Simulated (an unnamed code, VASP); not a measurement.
# Ir21Pt11 (Ir0.67Pt0.33, fcc solid solution): VASP beside the unnamed code

One calculation is typed for both programs; each brings its own data sets. How far apart do they land? The cell is invented: As first built, before any earlier steps moved the atoms or strained the cell (in the runner's words): 2x2x2 conventional cells of the Ir type (32 atoms: 21 Ir, 11 Pt); Ir/Pt share their sites, the best of 600 random draws by like-pair counts in two shells; start lattice by linear mixing of the end members' cells; atoms moved at random by 0.02 A. It may not be a known or stable phase. Of the first pair: The structure shown is the start of the unnamed-code relaxation below; VASP solves that cell, so the two are compared at the walk's first step.

Main program and level: unnamed code; plane waves, with VASP 6.6.1 beside it; PBE.

**1. The structure**

The cell holds 32 atoms: 21 Ir and 11 Pt. Cell: a = 7.802 Å, b = 7.816 Å, c = 7.808 Å, α = 90.0°, β = 90.1°, γ = 90.1°. It derives from Ir (Ir type, space group 225), repeated 2×2×2. As first built, before any earlier steps moved the atoms or strained the cell (in the runner's words): 2x2x2 conventional cells of the Ir type (32 atoms: 21 Ir, 11 Pt); Ir/Pt share their sites, the best of 600 random draws by like-pair counts in two shells; start lattice by linear mixing of the end members' cells; atoms moved at random by 0.02 A.

**2. The unnamed code: relaxation, PBE**

The unnamed code runs on its default PAW (the set named soft_2) files.

The two programs are compared at the cell with which this relaxation starts, whose forces are those of its first step.

Input file input.yaml:

```yaml
crystal:
  lattice:
    - [7.80237, -0.00363, -0.00352]
    - [-0.00363, 7.81571, -0.00193]
    - [-0.00352, -0.00193, 7.80788]
  atoms:
    - { symbol: Ir, position: [0.00309, 0.25643, 0.2507] }
    - { symbol: Ir, position: [0.25346, 0.99911, 0.24862] }
    - { symbol: Ir, position: [0.24996, 0.25373, 1.0e-05] }
    - { symbol: Ir, position: [0.0004, 0.26016, 0.75029] }
    - { symbol: Ir, position: [0.00442, 0.49796, 0.9982] }
    - { symbol: Ir, position: [0.24789, 0.49958, 0.24877] }
    - { symbol: Ir, position: [0.25276, 0.74437, 0.99757] }
    - { symbol: Ir, position: [0.99929, 0.49955, 0.50245] }
    - { symbol: Ir, position: [0.00242, 0.74016, 0.74847] }
    - { symbol: Ir, position: [0.25064, 0.50074, 0.75184] }
    - { symbol: Ir, position: [0.25208, 0.74457, 0.50299] }
    - { symbol: Ir, position: [0.49298, 0.99952, 0.99793] }
    - { symbol: Ir, position: [0.49949, 0.99638, 0.50272] }
    - { symbol: Ir, position: [0.5, 0.25362, 0.75022] }
    - { symbol: Ir, position: [0.75026, 0.25619, 0.50321] }
    - { symbol: Ir, position: [0.49625, 0.49939, 0.99636] }
    - { symbol: Ir, position: [0.75215, 0.4975, 0.25508] }
    - { symbol: Ir, position: [0.50081, 0.50104, 0.50468] }
    - { symbol: Ir, position: [0.4976, 0.74443, 0.74866] }
    - { symbol: Ir, position: [0.74959, 0.49946, 0.74647] }
    - { symbol: Ir, position: [0.74776, 0.74215, 0.50582] }
    - { symbol: Pt, position: [0.00386, 0.00031, 0.99977] }
    - { symbol: Pt, position: [0.00031, 0.99939, 0.50107] }
    - { symbol: Pt, position: [0.2519, 0.99841, 0.75086] }
    - { symbol: Pt, position: [0.25022, 0.25231, 0.50108] }
    - { symbol: Pt, position: [0.00298, 0.74544, 0.25217] }
    - { symbol: Pt, position: [0.4988, 0.25199, 0.25107] }
    - { symbol: Pt, position: [0.74783, 0.00128, 0.2538] }
    - { symbol: Pt, position: [0.75011, 0.25455, 0.9988] }
    - { symbol: Pt, position: [0.74778, 0.99931, 0.74843] }
    - { symbol: Pt, position: [0.49815, 0.74644, 0.25142] }
    - { symbol: Pt, position: [0.74925, 0.74467, 0.99792] }
kpoints:
  mp_grid: { grid: [4, 4, 4], shift: [0.5, 0.5, 0.5] }
hamiltonian:
  xc: pbe
scf:
  occupations: { method: methfessel_paxton, width: 0.15 }
output:
  forces: true
  stress: true
relax:
  f_tol: 0.02
  max_steps: 20
  cell: { stress_tol: 0.1 }
```

Started as:

```bash
dft run input.yaml --threads 4 --pin off --max-ram 15360MiB --backend cpu --events-out ev --progress --plain --runs-dir out
```

Numbers of over 12 decimals in the logs are rounded to 6 here.

Output:

```text
The last accepted step is kept in <dir> (removed where the run ends without a failure and the disk answers)
Engine: dft, aarch64-unknown-linux-gnu
Pseudopotentials: kind: paw
Pseudopotential: Ir, paw, valence charge 17, recommended cutoff 420 eV (normal), Ir.paw
Pseudopotential: Pt, paw, valence charge 18, recommended cutoff 420 eV (normal), Pt.paw
Functional definition: PBE
  parameter kappa = 0.804
  parameter beta = 0.066725
  exchange = pbe_x(kappa = kappa, mu = beta*pi^2/3)
  correlation = pbe_c(beta = beta)
Crystal: 32 atoms, lattice volume = 476.133 Å³
Basis set: ecut = 420 eV, 9295 PW (Γ), exchange–correlation on 108×108×108 points (8 copies of the dense FFT grid, shifted against one another)
Bands: 333, of which v1, the nominal top of the filled ones, is band 278 counted from 1 (277 counted from 0)
Symmetry: 1 space group operations
Space group: P1 (ITA 1), of the structure as read, at distance tolerance 7.8e-5 Å
k-points: 32 of 64 (time reversal used)
Non-local potential: Ir, projectors of the file, l = 0: 3, l = 1: 2, l = 2: 2, l = 3: 1
Non-local potential: Pt, projectors of the file, l = 0: 3, l = 1: 2, l = 2: 2, l = 3: 1
PAW form: soft (Blöchl's): semilocal exchange-correlation on the pseudo side does not see the compensation charge
PAW one-centre angular grid: Ir, 590 points (default); XC on 64 Gauss nodes
PAW one-centre angular grid: Pt, 590 points (default); XC on 64 Gauss nodes
Initial density: superposition of atomic densities (neutral atoms: chi_scale 0, normalization atom), corrected by the library's trained network
Initial wavefunctions: pseudopotential atomic-orbital guess
Functional: x = pbe(κ = 0.804, μ = 0.219515), c = pbe(β = 0.066725)
SCF iter   1: F=—  HF=-388393.396467 eV  |F-HF|=—  |Δ(HF+E_count)|=         —  Δρ=8.36e-3  dr2=7.76e-1  ethr=1.77e-3  ⟨swp⟩=5.0  Hψ=33890  notcnv=0  defer=345
preconditioner: auto → Kerker (q_TF=auto, 2.799 Å⁻¹)  [metal: Δε(μ)=0.005 eV  Ē_g=7.241 eV  σ=0.150 eV  W_gap=0.03  n_scr=178 (ndim 8)  ℏωp=29.4 eV  f_vac=0.000  D(μ)=29.59/eV (n_scr^D=304)]
SCF iter   2: F=—  HF=-388393.397797 eV  |F-HF|=—  |Δ(HF+E_count)|=   1.33e-3  S|Δr|=    0.00e0  Δρ=4.48e-3  dr2=2.70e-1  ethr=1.40e-4  ⟨swp⟩=1.0  Hψ=12256  notcnv=0  defer=349
SCF iter   3: F=—  HF=-388393.391487 eV  |F-HF|=—  |Δ(HF+E_count)|=   6.31e-3  S|Δr|=    0.00e0  Δρ=5.49e-4  dr2=8.47e-3  ethr=4.86e-5  ⟨swp⟩=1.1  Hψ=9699  notcnv=0  defer=349
SCF iter   4: F=—  HF=-388393.390576 eV  |F-HF|=—  |Δ(HF+E_count)|=   9.11e-4  S|Δr|=    0.00e0  Δρ=1.57e-4  dr2=6.51e-4  ethr=1.53e-6  ⟨swp⟩=2.8  Hψ=14356  notcnv=0  defer=349
SCF iter   5: F=—  HF=-388393.390519 eV  |F-HF|=—  |Δ(HF+E_count)|=   5.66e-5  S|Δr|=    0.00e0  Δρ=4.44e-5  dr2=1.46e-5  ethr=1.17e-7  ⟨swp⟩=1.9  Hψ=10086  notcnv=0  defer=349
SCF iter   6: F=—  HF=-388393.392329 eV  |F-HF|=—  |Δ(HF+E_count)|=   1.81e-3  S|Δr|=    0.00e0  Δρ=1.06e-5  dr2=9.58e-7  ethr=2.63e-9  ⟨swp⟩=2.2  Hψ=14332  notcnv=0  defer=349
SCF iter   7: F=-388393.392329 eV  HF=-388393.392329 eV  |F-HF|=5.50e-8  |Δ(HF+E_count)|=   6.66e-8  S|Δr|=    0.00e0  Δρ=2.52e-6  dr2=7.57e-8  ethr=1.80e-11  ⟨swp⟩=4.0  Hψ=30462  notcnv=0
SCF 1 converged in 7 iterations: F = -388393.392329 eV  dr2 = 7.57e-8
  greatest PAW one-centre occupation: 1.000 electrons in one spin orbital (limit 2), on the Pt atom at site 30 (counted from 0), in its partial waves of l = 0
relax step   1: F+E_penalty+E_count = -388393.39232876 eV  Δ(F+E_penalty+E_count) = +0.000e0 eV  max|allowed force component| = 1.027e-1 eV/Å  Δτ_max = 0.0000 Å  P = -0.143 GPa  Ω = 476.133 Å³  (7 SCF iters, dr2 threshold 1.00e-7 eV, accepted)
[...]
relax step   3: F+E_penalty+E_count = -388393.39595012 eV  Δ(F+E_penalty+E_count) = -2.939e-3 eV  max|allowed force component| = 5.272e-3 eV/Å  Δτ_max = 0.0051 Å  P = -0.043 GPa  Ω = 475.987 Å³  energy of the carried Pulay correction = +7.083e-5 eV  (5 SCF iters, dr2 threshold 1.38e-6 eV, accepted)
[...]
relax step   4: F+E_penalty+E_count = -388393.39588679 eV  Δ(F+E_penalty+E_count) = +6.332e-5 eV  max|allowed force component| = 5.275e-3 eV/Å  Δτ_max = 0.0000 Å  P = -0.043 GPa  Ω = 475.987 Å³  stress off target by 5.59e-2 GPa  SCF on the basis re-selected at this cell (its energy is not comparable with the rows above)  (5 SCF iters)
basis re-selected at this cell: Δ(F+E_penalty+E_count) = +6.332e-5 eV, ΔP = +0.000 GPa vs the last step (what re-selecting the basis moved, of the pressure what is left beyond the Pulay correction that the steps carried, after the strain that the cell walked since its last selection, with what the two solves' SCF thresholds leave and, on support functions, any second-order correction that the steps lacked; it is no m [...]
SCF converged after 5 iterations
Stability not checked: this state was not tested for a lower state beside it, because cold or Methfessel-Paxton smearing, or corrected tetrahedra, fill the levels in a way that the test cannot read (fill_not_monotonic; see scf.lower_state_search)
Free energy (F): -388393.395887 eV
Harris-Foulkes:  -388393.395887 eV  (|F-HF|=5.82e-11)
Internal energy: -388393.409260 eV  (E = F + TS)
E sigma→0 (E₀):  -388393.399230 eV
Entropy (-TS):   0.013373 eV (0.418 meV/atom)
Fermi energy:    24.157753 eV
Step filling:    the computed levels leave a gap of 0.0005 eV = 0.0 smearing widths at the electron count; against every level under it full and every level over it empty, smearing changes F+E_penalty+E_count by -0.413 meV and its σ→0 estimate by -3.756 meV
--- Per-component energies (eV) ---
  E_band       = -3565.662192
  E_kinetic    = 20078.901296
  E_local      = -39520.369882  (includes V_loc(G=0)·N_el)
  E_nonlocal   = 3715.558768
  E_hartree    = 14913.277651
  E_xc         = -8503.260040
  E_vxc        = -9628.419560  (∫ρ·V_xc dr)
  E_paw        = -297681.553977  (= ΣΔE_a)
  E_vpaw       = -8037.891129  (= ΣTr[D̂ρ^β])
  E_aug_tail   = 0.003455  (compensation charges beyond the density's cutoff)
  E_ewald      = -81395.966531
  E_smearing   = 0.013373  (= −TS)
  E_closure    = 0.000000  (closes the sum)
  Σ components = -388393.395887   (vs F -388393.395887, Δ=0.00e0)
--- Forces (eV/Å), atoms counted from 1 ---
  atom   1  Ir     0.00137041    -0.00046543     0.00185000
  atom   2  Ir    -0.00106134    -0.00187334    -0.00152101
  atom   3  Ir     0.00265315    -0.00001254     0.00219314
  atom   4  Ir     0.00189590     0.00079881    -0.00032039
  atom   5  Ir    -0.00367195    -0.00099171    -0.00457200
  atom   6  Ir    -0.00303507    -0.00059460    -0.00043807
  atom   7  Ir     0.00128564     0.00215390     0.00093386
  atom   8  Ir     0.00298312    -0.00279587     0.00183433
  atom   9  Ir    -0.00022878    -0.00060980    -0.00014348
  atom  10  Ir    -0.00197855     0.00039544    -0.00062521
  atom  11  Ir     0.00020844    -0.00253050     0.00064250
  atom  12  Ir    -0.00098742     0.00006409     0.00085274
  atom  13  Ir    -0.00052762    -0.00016197     0.00045097
  atom  14  Ir    -0.00336113    -0.00126583    -0.00186021
  atom  15  Ir    -0.00148466     0.00063653    -0.00392650
  atom  16  Ir     0.00061731    -0.00271808    -0.00201235
  atom  17  Ir     0.00039699    -0.00064514    -0.00037894
  atom  18  Ir     0.00023172    -0.00226799    -0.00030743
  atom  19  Ir    -0.00289913     0.00425026    -0.00183235
  atom  20  Ir     0.00424152     0.00136546     0.00527495
  atom  21  Ir    -0.00032321     0.00142070    -0.00066333
  atom  22  Pt    -0.00175152     0.00140217    -0.00112290
  atom  23  Pt     0.00180731     0.00174504    -0.00050643
  atom  24  Pt    -0.00118888     0.00087027    -0.00043821
  atom  25  Pt     0.00166466     0.00127966     0.00009976
  atom  26  Pt    -0.00108700     0.00304433    -0.00086344
  atom  27  Pt     0.00222355    -0.00344009     0.00211031
  atom  28  Pt    -0.00075764    -0.00163040    -0.00006113
  atom  29  Pt    -0.00131726    -0.00013812     0.00253537
  atom  30  Pt     0.00177954    -0.00090822     0.00137996
  atom  31  Pt     0.00193696     0.00257419     0.00071479
  atom  32  Pt     0.00036505     0.00105143     0.00072222
  max |Σ_I F_I| component: 2.66e-6 eV/Å
--- Stress (GPa, compression-positive) ---
       -0.042019      -0.006098      -0.006469
       -0.006098      -0.045266      -0.006595
       -0.006469      -0.006595      -0.041814
  P = ⅓ Tr σ = -0.0430 GPa (-0.430 kbar)
--- Relaxed structure (3 steps of the walk, 3 accepted, 1 SCFs on fresh bases) ---
  F+E_penalty+E_count = -388393.39588679 eV   max|allowed force component| = 5.275e-3 eV/Å   (the final SCF, on the basis selected at the relaxed cell)
  cell:  # Å, volume = 475.9873 Å³
    - [7.800460, -0.000485549, 0.00148096]
    - [-0.000477486, 7.818500, 0.00192132]
    - [0.00148489, 0.00191688, 7.804620]
  atoms:
    - { symbol: Ir, position: [0.00317382, 0.256905, 0.250849] }
    - { symbol: Ir, position: [0.252981, 0.998945, 0.248216] }
    - { symbol: Ir, position: [0.250427, 0.254270, 0.000449402] }
    - { symbol: Ir, position: [0.000410226, 0.259191, 0.750139] }
    - { symbol: Ir, position: [0.00451359, 0.497872, 0.998081] }
    - { symbol: Ir, position: [0.248035, 0.500175, 0.248584] }
    - { symbol: Ir, position: [0.252717, 0.744621, 0.997931] }
    - { symbol: Ir, position: [0.999066, 0.499506, 0.502555] }
    - { symbol: Ir, position: [0.00229382, 0.739705, 0.748319] }
    - { symbol: Ir, position: [0.250688, 0.500815, 0.752174] }
    - { symbol: Ir, position: [0.252254, 0.744494, 0.502815] }
    - { symbol: Ir, position: [0.493104, 0.999341, 0.997489] }
    - { symbol: Ir, position: [0.499453, 0.996443, 0.503283] }
    - { symbol: Ir, position: [0.499922, 0.253764, 0.750215] }
    - { symbol: Ir, position: [0.750169, 0.256807, 0.503316] }
    - { symbol: Ir, position: [0.496380, 0.499194, 0.996409] }
    - { symbol: Ir, position: [0.752185, 0.497707, 0.255332] }
    - { symbol: Ir, position: [0.501295, 0.500999, 0.504794] }
    - { symbol: Ir, position: [0.497351, 0.744252, 0.748690] }
    - { symbol: Ir, position: [0.749667, 0.499398, 0.746932] }
    - { symbol: Ir, position: [0.747654, 0.742437, 0.505575] }
    - { symbol: Pt, position: [0.00400674, 0.000591734, 0.999549] }
    - { symbol: Pt, position: [0.000257374, 0.999369, 0.501084] }
    - { symbol: Pt, position: [0.251394, 0.998247, 0.750861] }
    - { symbol: Pt, position: [0.250510, 0.252347, 0.500798] }
    - { symbol: Pt, position: [0.00291271, 0.745121, 0.252066] }
    - { symbol: Pt, position: [0.498648, 0.251984, 0.251130] }
    - { symbol: Pt, position: [0.748302, 0.00104795, 0.253674] }
    - { symbol: Pt, position: [0.749995, 0.254162, 0.998963] }
    - { symbol: Pt, position: [0.747833, 0.999279, 0.748009] }
    - { symbol: Pt, position: [0.497967, 0.746522, 0.251538] }
    - { symbol: Pt, position: [0.748925, 0.744625, 0.997633] }
```

It took 10 min on 4 threads of Arm Neoverse V2, shared host; peak memory 5.4 GiB.

[end of part 1 of 2]

[Lines on the potential files, build, host, timing and source positions are cut from VASP's logs without a mark.]

[Logs are printed without paths, hosts, clocks, repeated set-up lines and the standing remarks that a program may print on its own settings, such as how far it seeks lower states.]

[Hosts, paths, dates, database ids (printed as entryN), source tags and the programs' standing remarks are cut or masked in the printed files.]

[VASP runs that did not converge can be left out without a line of their own.]
